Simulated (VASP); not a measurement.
A run of VASP 6.6.1:

Contents of INCAR:

```
SYSTEM = NbRu3
PREC = Accurate
ENCUT = 520
EDIFF = 1E-7
ISMEAR = -1
SIGMA = 0.05
LREAL = .FALSE.
LASPH = .TRUE.
NELM = 100
ALGO = Normal
ISIF = 2
LWAVE = .FALSE.
LCHARG = .FALSE.
GGA = PE
NBANDS = 36
```

KPOINTS

```
Automatic mesh
0
G
  11 11 3
  0 0 0
```

The input POSCAR:

```
NbRu3
1.0
    2.7750604702      0.0000000000      0.0000000000
   -1.3875302351      2.4032728643      0.0000000000
    0.0000000000      0.0000000000      9.0132670000
Ru Nb
3 1
Direct
    0.3428810000      0.6654940000      0.2391810000
    0.3441330000      0.6635470000      0.7662490000
    0.0050850000      0.0037720000      0.0048990000
    0.0153860000      0.0014350000      0.4994100000
```

Potentials or basis: VASP PAW PBE potentials, release 64 (Ru_pv, Nb_sv).

Run with:

```bash
$ cat potpaw_PBE.64/Ru_pv/POTCAR potpaw_PBE.64/Nb_sv/POTCAR > POTCAR
$ mpirun -np 1 vasp_std > vasp.out
```

Hardware: 1 thread of AMD EPYC 9R45 96-Core Processor (Zen 5), with other jobs on the host.

Task: Estimate the wall time of this run.

Result: It took 6 min on 1 thread of AMD EPYC 9R45 96-Core Processor (Zen 5), on a shared host, peak memory 0.4 GiB. Counts: scf iterations 18, k points 182.
